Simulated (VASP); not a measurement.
# MgBr2 (P-3m1) in VASP: further runs

The runs below take MgBr2 through G0W0 quasiparticle levels, evGW0 quasiparticle levels, with PBE.

Program: VASP 6.6.1. These are calculated values, not measurements. Logs are shortened: lines on timing, memory, paths and dates and some standing lists are left out, and cuts for length are marked.

## 1. Starting point

It takes space group P-3m1 (No. 164, trigonal). The conventional cell has a = 3.810 Å, b = 3.810 Å, c = 6.260 Å, α = 90.00°, β = 90.00°, γ = 120.00°. Br (site symmetry 3m) is surrounded by 3 Mg at 2.70 Å. Around Mg (site symmetry -3m) lie 6 Br at 2.70 Å.

## 2. G0W0 quasiparticle levels, PBE

Input file POSCAR:

```
MgBr2
1.0
    3.8100000000      0.0000000000      0.0000000000
   -1.9050000000      3.2995567884      0.0000000000
    0.0000000000      0.0000000000      6.2600000000
Br Mg
2 1
Direct
    0.6666666667      0.3333333333      0.7500000000
    0.3333333333      0.6666666667      0.2500000000
    0.0000000000      0.0000000000      0.0000000000
```

Input file INCAR.step1:

```
ALGO = Normal
EDIFF = 1E-8
ENCUT = 450
GGA = PE
ISMEAR = 0
LASPH = T
LCHARG = F
LREAL = F
LWAVE = T
NELM = 80
PREC = Accurate
SIGMA = 0.01
```

Input file INCAR.step2:

```
ALGO = Exact
EDIFF = 1E-8
ENCUT = 450
GGA = PE
ISMEAR = 0
ISTART = 1
LASPH = T
LCHARG = F
LOPTICS = T
LREAL = F
LWAVE = T
NBANDS = 145
NELM = 1
PREC = Accurate
SIGMA = 0.01
```

Input file INCAR.step3:

```
ALGO = EVGW0
EDIFF = 1E-8
ENCUT = 450
ENCUTGW = 120
GGA = PE
ISMEAR = 0
ISTART = 1
LASPH = T
LCHARG = F
LREAL = F
LWAVE = F
NBANDS = 145
NBANDSGW = 16
NELMGW = 1
NOMEGA = 64
PREC = Accurate
PRECFOCK = Fast
SIGMA = 0.01
```

Input file KPOINTS:

```
k-points
0
Gamma
  3 3 2
```

Potentials or basis: VASP PAW PBE potentials, release 64 (Br_GW, Mg_GW).

On the command line:

```console
$ cat potpaw_PBE.64/Br_GW/POTCAR potpaw_PBE.64/Mg_GW/POTCAR > POTCAR
$ cp INCAR.step1 INCAR
$ mpirun -np 1 vasp_std > vasp.out
$ cp INCAR.step2 INCAR
$ mpirun -np 1 vasp_std > vasp.out
$ cp INCAR.step3 INCAR
$ mpirun -np 1 vasp_std > vasp.out
```

OUTCAR:

```text
EDIFF = 1E-8
   ENCUT = 450
   ENCUTGW = 120
   GGA = PE
   ISMEAR = 0
   ISTART = 1
   LASPH = T
   LREAL = F
   NELMGW = 1
   PREC = Accurate
   PRECFOCK = Fast

 ion  position               nearest neighbor table
   1  0.667  0.333  0.750-
   2  0.333  0.667  0.250-
   3  0.000  0.000  0.000-

  LATTYP: Found a hexagonal cell.
 ALAT       =     3.8100000000
 C/A-ratio  =     1.6430446194

  Lattice vectors:

 A1 = (   3.8100000000,   0.0000000000,   0.0000000000)
 A2 = (  -1.9050000000,   3.2995567884,   0.0000000000)
 A3 = (   0.0000000000,   0.0000000000,   6.2600000000)

Analysis of symmetry for initial positions (statically):
=====================================================================
 Subroutine PRICEL returns:
 Original cell was already a primitive cell.

 Routine SETGRP: Setting up the symmetry group for a
 hexagonal supercell.

 Subroutine GETGRP returns: Found 12 space group operations
 (whereof 12 operations were pure point group operations)
 out of a pool of 24 trial point group operations.

The static configuration has the point symmetry D_3d.

Analysis of symmetry for dynamics (positions and initial velocities):
=====================================================================
 Subroutine PRICEL returns:
 Original cell was already a primitive cell.

 Routine SETGRP: Setting up the symmetry group for a
 hexagonal supercell.

 Subroutine GETGRP returns: Found 12 space group operations
 (whereof 12 operations were pure point group operations)
 out of a pool of 24 trial point group operations.

The dynamic configuration has the point symmetry D_3d.

 Subroutine INISYM returns: Found 12 space group operations
 (whereof 12 operations are pure point group operations),
 and found     1 'primitive' translations

----------------------------------------------------------------------------------------

                                     Primitive cell

  volume of cell :      78.6964

  direct lattice vectors                    reciprocal lattice vectors
     3.810000000  0.000000000  0.000000000     0.262467192  0.151535504  0.000000000
    -1.905000000  3.299556788  0.000000000     0.000000000  0.303071007  0.000000000
     0.000000000  0.000000000  6.260000000     0.000000000  0.000000000  0.159744409

  length of vectors
     3.810000000  3.810000000  6.260000000     0.303071007  0.303071007  0.159744409

  position of ions in fractional coordinates (direct lattice)
     0.666666667  0.333333333  0.750000000
     0.333333333  0.666666667  0.250000000
     0.000000000  0.000000000  0.000000000

  ion indices of the primitive-cell ions
   primitive index   ion index
                 1           1
                 2           2
                 3           3

----------------------------------------------------------------------------------------

 KPOINTS: k-points

Automatic generation of k-mesh.
 Grid dimensions read from file:
 generate k-points for:    3    3    2

 Generating k-lattice:

  Cartesian coordinates                     Fractional coordinates (reciprocal lattice)
     0.087489064  0.050511835  0.000000000     0.333333333  0.000000000  0.000000000
     0.000000000  0.101023669  0.000000000     0.000000000  0.333333333  0.000000000
     0.000000000  0.000000000  0.079872204     0.000000000  0.000000000  0.500000000

  Length of vectors
     0.101023669  0.101023669  0.079872204

  Shift w.r.t. Gamma in fractional coordinates (k-lattice)
     0.000000000  0.000000000  0.000000000

 Subroutine IBZKPT returns following result:
 ===========================================

 Found      6 irreducible k-points:

 Following reciprocal coordinates:
            Coordinates               Weight
  0.000000  0.000000  0.000000      1.000000
  0.333333  0.000000  0.000000      6.000000
  0.333333  0.333333  0.000000      2.000000
  0.000000  0.000000  0.500000      1.000000
  0.333333  0.000000  0.500000      6.000000
  0.333333  0.333333  0.500000      2.000000
   k-points           NKPTS =      6   k-points in BZ     NKDIM =     18   number of bands    NBANDS=    145
   number of dos      NEDOS =    301   number of ions     NIONS =      3
   total plane-waves  NPLWV =  37632
   dimension x,y,z NGX =    28 NGY =   28 NGZ =   48
   dimension x,y,z NGXF=    56 NGYF=   56 NGZF=   96
   ions per type =               2   1
   NGX,Y,Z   is equivalent  to a cutoff of  12.22, 12.22, 12.75 a.u.
   NGXF,Y,Z  is equivalent  to a cutoff of  24.44, 24.44, 25.49 a.u.
 SYSTEM =  unknown system
   PREC   = accura    normal or accurate (medium, high low for compatibility)
   ISTART =      1    job   : 0-new  1-cont  2-samecut
   ICHARG =      0    charge: 1-file 2-atom 10-const
   ISPIN  =      1    spin polarized calculation?
   LNONCOLLINEAR =      F non collinear calculations
   LSORBIT =      F    spin-orbit coupling
   LASPH  =      T    aspherical Exc in radial PAW
   ENCUT  =  450.0 eV  33.07 Ry    5.75 a.u.   6.59  6.59 10.83*2*pi/ulx,y,z
   NELM   =     60;   NELMIN=  2; NELMDL=  0     # of ELM steps
   EDIFF  = 0.1E-07   stopping-criterion for ELM
   LREAL  =      F    real-space projection
   EDIFFG = 0.1E-06   stopping-criterion for IOM
   NSW    =      0    number of steps for IOM
   IBRION =     -1    ionic relax: 0-MD 1-quasi-New 2-CG
   NFREE  =      0    steps in history (QN), initial steepest desc. (CG)
   ISIF   =      0    stress and relaxation
   ISYM   =      3    0-nonsym 1-usesym 2-fastsym
   POTIM  = 0.5000    time-step for ionic-motion
   TEBEG  =    0.0;   TEEND  =   0.0 temperature during run
   PSTRESS=    0.0 pullay stress
   NELECT =      16.0000    total number of electrons
   NUPDOWN=      -1.0000    fix difference up-down
   EMIN   =  10.00;   EMAX   =-10.00  energy-range for DOS
   EFERMI =   0.00;   METHOD = LEGACY
   ISMEAR =     0;   SIGMA  =   0.01  broadening in eV -4-tet -1-fermi 0-gaus
   EFERMI_NEDOS =   21; number of points for ismear=-14 and -15
   IALGO  =     38    algorithm
   IMIX   =      4    mixing-type and parameters
     AMIX     =   0.40;   BMIX     =  1.00
     AMIX_MAG =   1.60;   BMIX_MAG =  1.00
  volume/ion in A,a.u.               =      26.23       177.02
  Fermi-wavevector in a.u.,A,eV,Ry     =   0.962638  1.819123 12.608148  0.926673
  Thomas-Fermi vector in A             =   2.092115
   LORBIT       =      0    0 simple, 1 ext, 2 COOP (PROOUT), +10 PAW based schemes
   GGA     = PE    functional components
   LHFCALC =     T    Hartree Fock is set to
   PRECFOCK=fast      Normal, Fast or Accurate (Low or Medium for compatibility)
   ENCUT4O =  -1.0   cutoff for four orbital integrals eV
   NKREDX  =     1    reduce k-point grid by
   NKREDY  =     1    reduce k-point grid by
   NKREDZ  =     1    reduce k-point grid by
   AEXX    =    1.0000 exact exchange contribution
   HFSCREEN=    0.0000 screening length (either q_TF or 0.3 A-1)
   HFSCREENC=   0.0000 screening length for correlation (either q_TF or 0.3 A-1)
   ENCUTFOCK=  -1.0 apply spherical cutoff to Coloumb kernel
   IVDW    =     0    specifies the selected vdW correction
   LEPSILON=     F    determine dielectric tensor
   LRPA    =     F    only Hartree local field effects (RPA)
   LRPAFORCE           =     F    calculate RPA forces
   ENCUTGW             = 120.0    cutoff for response function in eV
   ENCUTGWSOFT         =  96.0    soft cutoff for Coulomb kernel in GW response function in eV
   ENCUTLF             =  -1.0    cutoff for local field effects
   NELMGW              =     1    number of iterations in solving QP/BSE equation
   NELMHF              =     1    number of iterations in the inner HF iteration
   NKREDLFX            =     1    NKREDLFY  =   1   NKREDLFZ  =   1
 non-spin polarized calculation
 Gauss-broadening in eV      SIGMA  =   0.01
  energy-cutoff  :      450.00
  volume of cell :       78.70
 maximum number of plane-waves:      1737
 NGX is ok and might be reduce to    28
  NGX = 14; NGY = 14; NGZ = 24
   NGX = 13   NGY = 13   NGZ = 21
 maximum number of plane-waves:       245
 NGX is ok and might be reduce to    14

 QP shifts <psi_nk| G(iteration)W_0 |psi_nk>: iteration 1
 for sc-GW calculations column KS-energies equals QP-energies in previous step
 and V_xc(KS)=  KS-energies - (<T + V_ion + V_H > + <T+V_H+V_ion>^1  + <V_x>^1)

 k-point   1 :       0.0000    0.0000    0.0000
  band No.  KS-energies  QP-energies   sigma(KS)   V_xc(KS)     V^pw_x(r,r')   Z            occupation Imag(sigma)

      1     -13.4304     -14.5110     -14.9884     -13.5065     -21.9863       0.7292       2.0000       1.4003
      2     -12.7888     -13.7205     -15.3708     -14.0468     -22.2384       0.7038       2.0000       1.2372
      3      -3.1389      -4.6958     -12.8724     -10.8061     -15.5316       0.7535       2.0000       0.0956
      4      -0.0533      -1.4147     -14.6902     -12.9535     -16.7907       0.7839       2.0000       0.0563
      5      -0.0533      -1.4147     -14.6902     -12.9535     -16.7907       0.7839       2.0000       0.0563
      6       0.3338      -0.9860     -14.8652     -13.1910     -16.8945       0.7883       2.0000       0.0539
[... 8 lines left out ...]
     15      10.7004      11.5732      -7.6483      -8.7385      -3.6662       0.8006       0.0000      -0.0823
     16      11.9026      12.6051      -7.9721      -8.8796      -3.6722       0.7742       0.0000      -0.1322

 k-point   2 :       0.3333    0.0000    0.0000
  band No.  KS-energies  QP-energies   sigma(KS)   V_xc(KS)     V^pw_x(r,r')   Z            occupation Imag(sigma)

      1     -12.9926     -13.9778     -15.2317     -13.8554     -22.1449       0.7159       2.0000       1.2923
      2     -12.6176     -13.5311     -15.4901     -14.1956     -22.3116       0.7056       2.0000       1.1999
      3      -2.6423      -4.1440     -13.0434     -11.0782     -15.4906       0.7641       2.0000       0.0798
      4      -2.1037      -3.6528     -13.3571     -11.3474     -15.7470       0.7708       2.0000       0.0728
      5      -1.5346      -3.0426     -13.6230     -11.6823     -15.8933       0.7770       2.0000       0.0650
      6      -0.7011      -2.1389     -14.2635     -12.4223     -16.4530       0.7809       2.0000       0.0588
[... 8 lines left out ...]
     15      11.5225      12.2232      -7.7059      -8.5850      -3.6751       0.7971       0.0000      -0.0997
     16      13.0476      13.8947      -7.7311      -8.8084      -3.3831       0.7863       0.0000      -0.1366

 k-point   3 :       0.3333    0.3333    0.0000
  band No.  KS-energies  QP-energies   sigma(KS)   V_xc(KS)     V^pw_x(r,r')   Z            occupation Imag(sigma)

      1     -12.6382     -13.5589     -15.4780     -14.1770     -22.3061       0.7077       2.0000       1.2113
      2     -12.6382     -13.5589     -15.4780     -14.1770     -22.3061       0.7077       2.0000       1.2113
      3      -2.7061      -4.2459     -12.9558     -10.9363     -15.4279       0.7625       2.0000       0.0795
      4      -1.8665      -3.3749     -13.4630     -11.5082     -15.7591       0.7716       2.0000       0.0676
      5      -1.8665      -3.3749     -13.4630     -11.5082     -15.7591       0.7716       2.0000       0.0676
      6      -1.3621      -2.8509     -13.8148     -11.8946     -16.0490       0.7753       2.0000       0.0607
[... 34 lines left out ...]
      1     -12.8750     -13.8329     -15.3115     -13.9610     -22.1900       0.7093       2.0000       1.2491
      2     -12.7447     -13.6822     -15.4014     -14.0712     -22.2540       0.7048       2.0000       1.2387
      3      -2.7522      -4.2665     -13.0392     -11.0515     -15.5304       0.7618       2.0000       0.0825
      4      -2.3012      -3.8644     -13.2705     -11.2349     -15.7037       0.7679       2.0000       0.0758
      5      -0.7170      -2.1167     -14.1208     -12.3259     -16.2397       0.7798       2.0000       0.0569
      6      -0.5042      -1.9174     -14.3631     -12.5593     -16.5033       0.7834       2.0000       0.0564
[... 8 lines left out ...]
     15      11.7642      12.5101      -7.9853      -8.9340      -3.8250       0.7863       0.0000      -0.1108
     16      12.6916      13.5073      -7.7737      -8.7987      -3.6381       0.7959       0.0000      -0.1150

 k-point   6 :       0.3333    0.3333    0.5000
  band No.  KS-energies  QP-energies   sigma(KS)   V_xc(KS)     V^pw_x(r,r')   Z            occupation Imag(sigma)

      1     -12.6359     -13.5577     -15.4869     -14.1813     -22.3095       0.7060       2.0000       1.2110
      2     -12.6359     -13.5577     -15.4869     -14.1813     -22.3095       0.7060       2.0000       1.2110
      3      -2.4612      -3.9678     -13.0504     -11.0827     -15.4354       0.7656       2.0000       0.0748
      4      -2.3095      -3.8699     -13.2841     -11.2488     -15.7244       0.7666       2.0000       0.0764
      5      -2.3095      -3.8699     -13.2841     -11.2488     -15.7244       0.7666       2.0000       0.0764
      6      -1.7422      -3.2739     -13.5081     -11.5270     -15.8151       0.7732       2.0000       0.0654
[... 8 lines left out ...]
     15      11.1118      11.8406      -7.8955      -8.8112      -3.9019       0.7958       0.0000      -0.0904
     16      11.1997      11.9832      -7.5923      -8.5773      -3.5229       0.7954       0.0000      -0.0936
```

It took 81 s on 1 thread of AMD EPYC 9R45 (Zen 5), shared host; peak memory 0.68 GiB.

What came out:

- Band gap on the k mesh, mean-field level: 4.23 eV, direct
- Quasiparticle gap: 6.31 eV
- Least direct quasiparticle gap: 6.31 eV

Caveat: the k mesh is coarse (spacing up to 0.63 Å⁻¹), so the values aren't converged; bands, screening cutoff and mesh are small and nothing is extrapolated, so the quasiparticle values aren't converged.

(Part 1 of 2 ends here.)
